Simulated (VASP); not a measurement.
# SrSiGe under changes of volume

One of the cells (25.066 Å³/atom); the others are scaled copies at fixed shape and fractional positions:

```xyz
3
Lattice="4.3629 0.0000 0.0000 -2.1815 3.7784 0.0000 0.0000 0.0000 4.5616" Properties=species:S:1:pos:R:3 pbc="T T T"
Sr    2.1815    1.2595    0.0000
Ge    0.0000    0.0000    2.2808
Si    0.0000    2.5189    2.2808
```

The cell comes from a database or a generator and needn't be the stable form of this composition.

| Item | Value |
| --- | --- |
| Program | VASP 6.6.1 |
| Functional | PBE |
| Potentials or basis | VASP PAW PBE potentials, release 64 (Sr_sv, Ge_d, Si) |
| Cutoff | 520 eV |
| k mesh | 7 × 7 × 6 |
| Occupations | fermi-dirac, width 0.05 eV |
| Spin | no spin polarisation |

```csv
volume (Å³/atom),energy over the lowest point (meV/atom),pressure (GPa)
23.100,14.04,3.4
23.591,5.50,2.2
24.083,0.55,1.1
25.066,0.00,-0.8
25.557,?,?
26.049,9.84,-2.3
```

Task: What does the run at 25.557 Å³/atom give?

Result: Energy over the lowest point 3.76 meV/atom; pressure -1.6 GPa.

Worked out: A Birch-Murnaghan fit of order 3 (a polynomial in V^(-2/3)) to the other rows has its minimum at 24.61 Å³/atom with B0 = V·E''(V) = 47 GPa and B' = 4.5 at fixed shape and positions, which overstates the stiffness. It gives 3.75 meV/atom at 25.557 Å³/atom, against the run's 3.76, and -dE/dV = -1.6 GPa, against -1.6.

Energies are extrapolated to zero smearing.

Timing: 6 timed runs behind this (PBE equation of state; inputs of 3 atoms) took 35 to 57 s of wall time each (median 42 s), on one MPI rank of Intel Xeon Platinum 8259CL (Skylake/Cascade Lake). Launch command: `mpirun -np 1 vasp_std > vasp.out`. The hosts were shared with other jobs, which can slow a run.
